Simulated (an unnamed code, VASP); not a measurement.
# HfS2: VASP beside the unnamed code

Wanted: the spread between two codes on one cell, functional and k mesh. The cell comes out of the VASP series on this material, whose earlier steps may have relaxed, scaled or displaced it; both programs get it as it stands.

Program: the unnamed code. Level of theory: plane waves, with VASP 6.6.1 beside it; band structure at HSE06. Results are calculated unless marked as measured.

### 1. Starting point

Symmetry: P-3m1, No. 164, trigonal system. Conventional cell: a = 3.640 Å, b = 3.640 Å, c = 6.056 Å, α = 90.00°, β = 90.00°, γ = 120.00°. Nearest to Hf lie 6 S at 2.55 Å. Nearest to S lie 3 Hf at 2.55 Å. Farther neighbours and most contacts between anions are not listed.

Coordinates:

```cif
data_structure
_symmetry_space_group_name_H-M 'P-3m1'
_symmetry_Int_Tables_number 164
_cell_length_a 3.6397
_cell_length_b 3.6397
_cell_length_c 6.0556
_cell_angle_alpha 90.000
_cell_angle_beta 90.000
_cell_angle_gamma 120.000
_cell_volume 69.47
loop_
_atom_site_label
_atom_site_type_symbol
_atom_site_symmetry_multiplicity
_atom_site_Wyckoff_symbol
_atom_site_fract_x
_atom_site_fract_y
_atom_site_fract_z
_atom_site_occupancy
Hf1 Hf 1 a 0.00000 0.00000 0.00000 1
S1 S 2 d 0.66667 0.33333 0.76183 1
```

### 2. The unnamed code: band structure, HSE06

The unnamed code runs on its default PAW (the set named soft_2) files.

Levels along a path test the potential and the projectors away from the mesh points.

File input.yaml:

```yaml
crystal:
  lattice:
    - [3.639664, 0.0, 0.0]
    - [-1.819832, 3.152042, 0.0]
    - [0.0, 0.0, 6.055562]
  atoms:
    - { symbol: Hf, position: [0.0, 0.0, 0.0] }
    - { symbol: S, position: [0.666667, 0.333333, 0.7618284402] }
    - { symbol: S, position: [0.333333, 0.666667, 0.2381715598] }
hamiltonian:
  xc: { exchange: pbe, correlation: pbe, exx: { coeff: 0.25, omega: 0.2 } }
  pseudopotentials: { kind: paw }
kpoints:
  mp_grid: { grid: [4, 4, 4] }
  band_path:
    path:
      - [0.0, 0.0, 0.0]
      - [0.42857, 0.0, 0.0]
      - [0.40476, 0.19048, 0.0]
      - [0.19048, 0.19048, 0.0]
      - [0.04762, 0.04762, 0.0]
      - [0.0, 0.0, 0.07143]
      - [0.0, 0.0, 0.5]
      - [0.42857, 0.0, 0.5]
      - [0.5, 0.0, 0.5]
      - [0.38095, 0.2381, 0.5]
      - [0.19048, 0.19048, 0.5]
      - [0.5, 0.0, 0.35714]
      - [0.33333, 0.33333, 0.0]
      - [0.33333, 0.33333, 0.5]
    npoints: 1
scf:
  occupations: { method: gaussian, width: 0.02 }
  n_extra_bands: 7
output:
  forces: true
  stress: true
  eigenvalues: true
```

Run with:

```bash
$ dft run input.yaml --threads 4 --pin off --max-ram 9216MiB --backend cpu --events-out ev --progress --plain --runs-dir out
```

Numbers of over 12 decimals in the logs are rounded to 6 here.

The program printed:

```text
Warning: the atoms were moved onto the symmetric positions of the space group found under crystal.symmetry.tolerance 1.0e-5 (fractional; no operation is sought that the atoms, as they stand in a round, miss by more than twice it, and no atom is moved by as much as it), and the run uses the moved positions. Before a round's move an operation carried an atom to 3.64e-6 Å from where it should land, the largest such dist [...]
Warning: output.stress: scf.convergence.dr2_threshold = 1e-7 eV (the SCF's general default) is looser than the 3e-10 eV advised for a printed stress (1e-10 eV for each atom of the cell: 3). What an SCF threshold leaves in a stress goes as its square root, and in the free energy as the threshold itself, and one threshold admits the most on a small cell: [figures from the program's tests cut] Set scf.convergence.dr2_threshold to 3e-10 eV or tighter. The threshold is an SCF's pass mark: one that does not reach it within its budget of iterations ends unconverged, or closes short of it on a stop that the run arms, and scf.convergence.dr2_threshold's page says what that costs each kind of run
Warning: output.stress: scf.exx.energy_threshold = 1e-6 eV is looser than the 3e-8 eV advised for a stress under a hybrid functional (1e-8 eV for each atom of the cell: 3). Every SCF of the exchange loop can meet its threshold on dr2 while the loop round them stops early: no threshold on dr2 bounds what that leaves in the stress. Set scf.exx.energy_threshold to 3e-8 eV or tighter. The threshold is the loop's pass mark: a loop that does not reach it within its budget of cycles ends unconverged, and scf.exx.energy_threshold's page has the law
scf.n_extra_bands = 7 over 19 filled bands (N_el = 38.0): the run solves 26 bands
Engine: dft, aarch64-unknown-linux-gnu
Pseudopotentials: kind: paw
Pseudopotential: Hf, paw, valence charge 26, recommended cutoff 420 eV (normal), Hf.paw
Pseudopotential: S, paw, valence charge 6, recommended cutoff 420 eV (normal), S.paw
Functional definition: unnamed
  parameter a_1 = 0.25
  parameter omega_1 = 0.2/angstrom
  exchange = pbe_x + (-a_1)*pbe_x_sr(omega_1) + a_1*exact_x_sr(omega_1)
  correlation = pbe_c
Crystal: 3 atoms, lattice volume = 69.472 Å³
Basis set: ecut = 420 eV, 1317 PW (Γ), exchange–correlation on 50×50×90 points (8 copies of the dense FFT grid, shifted against one another)
Bands: 26, of which v1, the nominal top of the filled ones, is band 19 counted from 1 (18 counted from 0)
Symmetry: 12 space group operations
Space group: P-3m1 (ITA 164), of the structure as read, at distance tolerance 4.1e-5 Å
k-points: 13 of 64
Non-local potential: Hf, projectors of the file, l = 0: 3, l = 1: 2, l = 2: 2, l = 3: 3
Non-local potential: S, projectors of the file, l = 0: 2, l = 1: 2, l = 2: 2
PAW form: soft (Blöchl's): semilocal exchange-correlation on the pseudo side does not see the compensation charge
PAW frozen core: Hf, regenerated for the run's functional, and the local potential with it (the file was generated under x = pbe(κ = 0.804, μ = 0.219515), c = pbe(β = 0.066725))
PAW frozen core: S, regenerated for the run's functional, and the local potential with it (the file was generated under x = pbe(κ = 0.804, μ = 0.219515), c = pbe(β = 0.066725))
PAW one-centre angular grid: Hf, 590 points (default); XC on 64 Gauss nodes
PAW one-centre angular grid: S, 110 points (default); XC on 64 Gauss nodes
Initial density: superposition of atomic densities (neutral atoms: chi_scale 0, normalization atom), corrected by the library's trained network
Initial wavefunctions: pseudopotential atomic-orbital guess
Functional: x = pbe(κ = 0.804, μ = 0.219515), c = pbe(β = 0.066725), warm-up for x = pbe(κ = 0.804, μ = 0.219515) + 0.25 (exact − pbe) at short range (hse, ω = 0.2 Å⁻¹), c = pbe(β = 0.066725)
SCF iter   1: F=—  HF=-17530.112385 eV  |F-HF|=—  |Δ(HF+E_count)|=         —  Δρ=1.71e-3  dr2=1.36e-3  ethr=1.77e-3  ⟨swp⟩=9.6  Hψ=1457  notcnv=0
preconditioner: auto → none  [insulator: Δε(μ)=1.157 eV  Ē_g=13.234 eV  σ=0.020 eV  W_gap=1.00  n_scr=22 (ndim 8)  ℏωp=24.4 eV  f_vac=0.103  D(μ)=0.00/eV (n_scr^D=0)]
SCF iter   2: F=—  HF=-17530.112373 eV  |F-HF|=—  |Δ(HF+E_count)|=   1.22e-5  Δρ=7.51e-4  dr2=2.08e-4  ethr=3.57e-6  ⟨swp⟩=5.1  Hψ=1155  notcnv=0  defer=5
SCF iter   3: F=-17530.112636 eV  HF=-17530.112554 eV  |F-HF|=8.22e-5  |Δ(HF+E_count)|=   1.81e-4  Δρ=3.77e-4  dr2=4.82e-5  ethr=5.48e-7  ⟨swp⟩=3.2  Hψ=767  notcnv=0  defer=2
SCF 1 stopped early in 3 iterations: F = -17530.112636 eV  dr2 = 4.82e-5
  greatest PAW one-centre occupation: 0.999 electrons in one spin orbital (limit 2), on the Hf atom at site 0 (counted from 0), in its partial waves of l = 0
Initial density: handed on by an earlier stage of this run
Initial wavefunctions: those handed on with the density
Functional: x = pbe(κ = 0.804, μ = 0.219515) + 0.25 (exact − pbe) at short range (hse, ω = 0.2 Å⁻¹), c = pbe(β = 0.066725)
[...]
SCF iter   7: F=—  HF=-17531.825526 eV  |F-HF|=—  |Δ(HF+E_count)|=   2.59e-4  Δρ=1.59e-4  dr2=5.40e-5  ethr=3.89e-8  ⟨swp⟩=4.8  Hψ=953  notcnv=0
iter 8 solved again at ethr=8.44e-10 eV; its pass at ethr=3.89e-8 eV (dr2=3.21e-7 eV) is discarded
SCF iter   8: F=-17531.825510 eV  HF=-17531.825510 eV  |F-HF|=4.33e-8  |Δ(HF+E_count)|=   1.58e-5  Δρ=2.53e-5  dr2=1.37e-6  ethr=8.44e-10  ⟨swp⟩=4.1  Hψ=1545  notcnv=0  defer=9
SCF 2 stopped early in 8 iterations: F = -17531.825510 eV  dr2 = 1.37e-6
  Residual-converged pass: ⟨swp⟩=3.0  Hψ=700  notcnv=0  max |occ|·‖R‖ = 6.7e-6 eV (tolerance 6.7e-6 eV)  dr2=1.37e-6  dr2_onsite=9.48e-8  max |Δocc| = 0.0e0
  greatest PAW one-centre occupation: 1.002 electrons in one spin orbital (limit 2), on the Hf atom at site 0 (counted from 0), in its partial waves of l = 0
hybrid outer 1: dexx = +1.529e-2 eV, tail = 1.13e-3 eV
Exchange kernel: α = 0.2500, screened, ω = 0.2000 Å⁻¹, Wigner–Seitz truncation, v(0) = 1102.4325 eV·Å³, q-mesh 4×4×4, nearest image of the exchange supercell L = 14.56 Å, pair-density grid 18×18×27, without the augmentation charges, whose exchange is taken in its separable form by FFT convolution over the k-point mesh (sized by the pseudopotential files, 24×24×45 at the most), smooth part of the exact exchange by density-matrix convolution
Frozen-core exchange: fock
SCF iter   1: F=—  HF=-17531.825283 eV  |F-HF|=—  |Δ(HF+E_count)|=         —  Δρ=1.00e-4  dr2=1.33e-5  ethr=1.48e-5  ⟨swp⟩=2.3  Hψ=680  notcnv=0
preconditioner: auto → none  [insulator: Δε(μ)=2.033 eV  Ē_g=16.093 eV  σ=0.020 eV  W_gap=1.00  n_scr=22 (ndim 8)  ℏωp=24.4 eV  f_vac=0.105  D(μ)=0.00/eV (n_scr^D=0)]
SCF iter   2: F=—  HF=-17531.825281 eV  |F-HF|=—  |Δ(HF+E_count)|=   2.63e-6  Δρ=2.87e-5  dr2=4.20e-7  ethr=3.40e-8  ⟨swp⟩=3.0  Hψ=655  notcnv=0
SCF iter   3: F=—  HF=-17531.825282 eV  |F-HF|=—  |Δ(HF+E_count)|=   1.22e-6  Δρ=7.99e-6  dr2=6.46e-8  ethr=6.98e-10  ⟨swp⟩=4.2  Hψ=1005  notcnv=0
SCF iter   4: F=—  HF=-17531.825282 eV  |F-HF|=—  |Δ(HF+E_count)|=   2.39e-8  Δρ=1.22e-6  dr2=2.43e-9  ethr=1.45e-10  ⟨swp⟩=3.0  Hψ=739  notcnv=0
SCF iter   5: F=-17531.825282 eV  HF=-17531.825282 eV  |F-HF|=6.66e-10  |Δ(HF+E_count)|=   1.83e-8  Δρ=1.09e-6  dr2=9.72e-10  ethr=1.76e-12  ⟨swp⟩=4.9  Hψ=1137  notcnv=0
SCF 3 converged in 5 iterations: F = -17531.825282 eV  dr2 = 9.72e-10
  Residual-converged pass: ⟨swp⟩=2.4  Hψ=589  notcnv=0  max |occ|·‖R‖ = 5.2e-7 eV (tolerance 5.4e-7 eV)  dr2=9.71e-10  dr2_onsite=4.51e-11  max |Δocc| = 0.0e0
hybrid outer 2: dexx = +1.434e-6 eV, tail = 8.24e-8 eV, Δε = 5.80e-3 eV (about 2.18e-4 eV left of the loop's levels), ΔF = 1.50e-2 eV/Å (tail 2.66e-3)
Exchange kernel: α = 0.2500, screened, ω = 0.2000 Å⁻¹, Wigner–Seitz truncation, v(0) = 1102.4325 eV·Å³, q-mesh 4×4×4, nearest image of the exchange supercell L = 14.56 Å, pair-density grid 18×18×27, without the augmentation charges, whose exchange is taken in its separable form by FFT convolution over the k-point mesh (sized by the pseudopotential files, 24×24×45 at the most), smooth part of the exact exchange by density-matrix convolution
Frozen-core exchange: fock
SCF iter   1: F=—  HF=-17531.825282 eV  |F-HF|=—  |Δ(HF+E_count)|=         —  Δρ=2.89e-6  dr2=3.85e-9  ethr=1.08e-9  ⟨swp⟩=5.2  Hψ=796  notcnv=0
preconditioner: auto → none  [insulator: Δε(μ)=2.034 eV  Ē_g=16.093 eV  σ=0.020 eV  W_gap=1.00  n_scr=22 (ndim 8)  ℏωp=24.4 eV  f_vac=0.105  D(μ)=0.00/eV (n_scr^D=0)]
SCF iter   2: F=-17531.825282 eV  HF=-17531.825282 eV  |F-HF|=3.13e-10  |Δ(HF+E_count)|=  4.62e-10  Δρ=5.89e-7  dr2=5.18e-10  ethr=7.54e-12  ⟨swp⟩=4.0  Hψ=815  notcnv=0
SCF 4 converged in 2 iterations: F = -17531.825282 eV  dr2 = 5.18e-10
  Residual-converged pass: ⟨swp⟩=3.0  Hψ=649  notcnv=0  max |occ|·‖R‖ = 9.1e-7 eV (tolerance 9.2e-7 eV)  dr2=5.22e-10  dr2_onsite=8.41e-11  max |Δocc| = 0.0e0
hybrid outer 3: dexx = +9.755e-10 eV, tail = 1.42e-9 eV, Δε = 1.21e-4 eV (about 2.71e-5 eV left of the loop's levels), ΔF = 1.33e-6 eV/Å (tail 2.74e-4)
NSCF: frozen V_eff on 14 k-points
hybrid SCF converged: 3 outer / 15 inner (+3 warm-up), last move |dexx| = 9.75e-10 eV, tail = 1.42e-9 eV
Stability not checked: this state was not tested for a lower state beside it, because the functional holds exact exchange (a hybrid, or Hartree-Fock), whose exchange loop this test does not read (fock_operator; see scf.lower_state_search)
Free energy (F): -17531.825282 eV
Frozen-core exchange: fock
Harris-Foulkes:  -17531.825282 eV  (|F-HF|=3.13e-10)
Internal energy: -17531.825282 eV  (E = F + TS)
E sigma→0 (E₀):  -17531.825282 eV
Fermi energy:    8.863811 eV
--- Per-component energies (eV) ---
  E_band       = -322.655611
  E_kinetic    = 629.363426
  E_local      = -8427.120527  (includes V_loc(G=0)·N_el)
  E_nonlocal   = -1202.215961
  E_hartree    = 3884.272238
  E_xc         = -391.452310
  E_vxc        = -349.121631  (∫ρ·V_xc dr)
  E_exx        = -138.359364  (= α·E_x^exact, valence–valence)
  E_paw        = -8078.443268  (= ΣΔE_a)
  E_vpaw       = 1534.612993  (= ΣTr[D̂ρ^β])
  E_aug_tail   = 0.000002  (compensation charges beyond the density's cutoff)
  E_ewald      = -3808.835464
  E_core_change = 0.965945  (= ΣΔE_core)
  E_smearing   = -0.000000  (= −TS)
  E_closure    = 0.000001  (closes the sum)
  Σ components = -17531.825282   (vs F -17531.825282, Δ=3.64e-12)
--- Forces (eV/Å), atoms counted from 1 ---
  atom   1  Hf    -0.00000000     0.00000000     0.00000000
  atom   2  S     -0.00000000    -0.00000000     0.12916943
  atom   3  S      0.00000000     0.00000000    -0.12916943
  max |Σ_I F_I| component: 1.05e-30 eV/Å
--- Stress (GPa, compression-positive) ---
        0.764898       0.000000       0.000000
        0.000000       0.764898      -0.000000
        0.000000      -0.000000       0.130915
  P = ⅓ Tr σ = 0.5536 GPa (5.536 kbar)
--- Band table (eV; the first three rows and the last of 13) ---
  k-point 0: bands = [... 15 lower, 4.8750, 7.8322, 7.8466, 7.8466, 10.8717, 10.8717, 11.5825, 14.4275, ... 3 higher]
  k-point 1: bands = [... 15 lower, 4.8904, 7.0277, 7.7967, 7.7967, 10.8548, 10.8548, 11.7706, 14.6496, ... 3 higher]
  k-point 2: bands = [... 15 lower, 4.9060, 6.1375, 7.7473, 7.7473, 10.8377, 10.8377, 11.8655, 14.8340, ... 3 higher]
  k-point 12: bands = [... 15 lower, 4.9138, 5.4319, 5.8136, 6.4928, 11.4769, 11.7318, 13.1056, 14.3924, ... 3 higher]
```

It took 39 s on 4 threads of Arm Neoverse V2, shared host; peak memory 0.98 GiB.

(Continued in part 2 of 2.)

[Lines on the potential files, build, host, timing and source positions are cut from VASP's logs without a mark.]

[Logs are printed without paths, hosts, clocks, repeated set-up lines and the standing remarks that a program may print on its own settings, such as how far it seeks lower states.]

[Hosts, paths, dates, database ids (printed as entryN), source tags and the programs' standing remarks are cut or masked in the printed files.]
